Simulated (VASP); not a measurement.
YI: equation of state with PBE

YI:

```xyz
4
Lattice="3.9560 0.0000 0.0000 -1.9780 3.4260 0.0000 0.0000 0.0000 11.0795" Properties=species:S:1:pos:R:3 pbc="T T T"
I     1.9780    1.1420    1.9946
I     0.0000    2.2840    9.0849
Y     0.0000    2.2840    4.1357
Y     1.9780    1.1420    6.9438
```

The cell comes from a database or a generator and needn't be the stable form of this composition.

```
Program                : VASP 6.6.1
Task                   : equation of state
Functional             : PBE
Potentials or basis    : VASP PAW PBE potentials, release 64 (I, Y_sv)
Cutoff                 : 520 eV
k mesh                 : 8 × 8 × 3
Occupations            : fermi-dirac, width 0.05 eV
Spin                   : no spin polarisation
Further INCAR settings : ALGO = Normal; EDIFF = 1e-07; NBANDS = 26
```

```
Equilibrium volume                        : 37.47 Å³/atom
Bulk modulus at fixed shape and positions : 35 GPa
Pressure derivative of the bulk modulus   : 4.1
```

Energy against volume, from the lowest point:
| volume (Å³/atom) | energy (meV/atom) |
| --- | --- |
| 35.288 | 15.14 |
| 36.039 | 6.27 |
| 36.789 | 1.35 |
| 37.540 | 0.00 |
| 38.291 | 1.88 |
| 39.042 | 6.69 |
| 39.793 | 14.12 |

All runs of the series together: 11 min on 1 thread of Intel(R) Xeon(R) Platinum 8559C (Emerald Rapids), on a shared host.

Caveat: the cell was scaled at fixed shape and fractional positions, which overstates the stiffness of a crystal with free parameters, most of all of layers and chains; this functional lacks dispersion, which binds the layers, so the pressure and a relaxed spacing across them are unreliable. The run has no spin-orbit coupling, so splittings on I are missing.
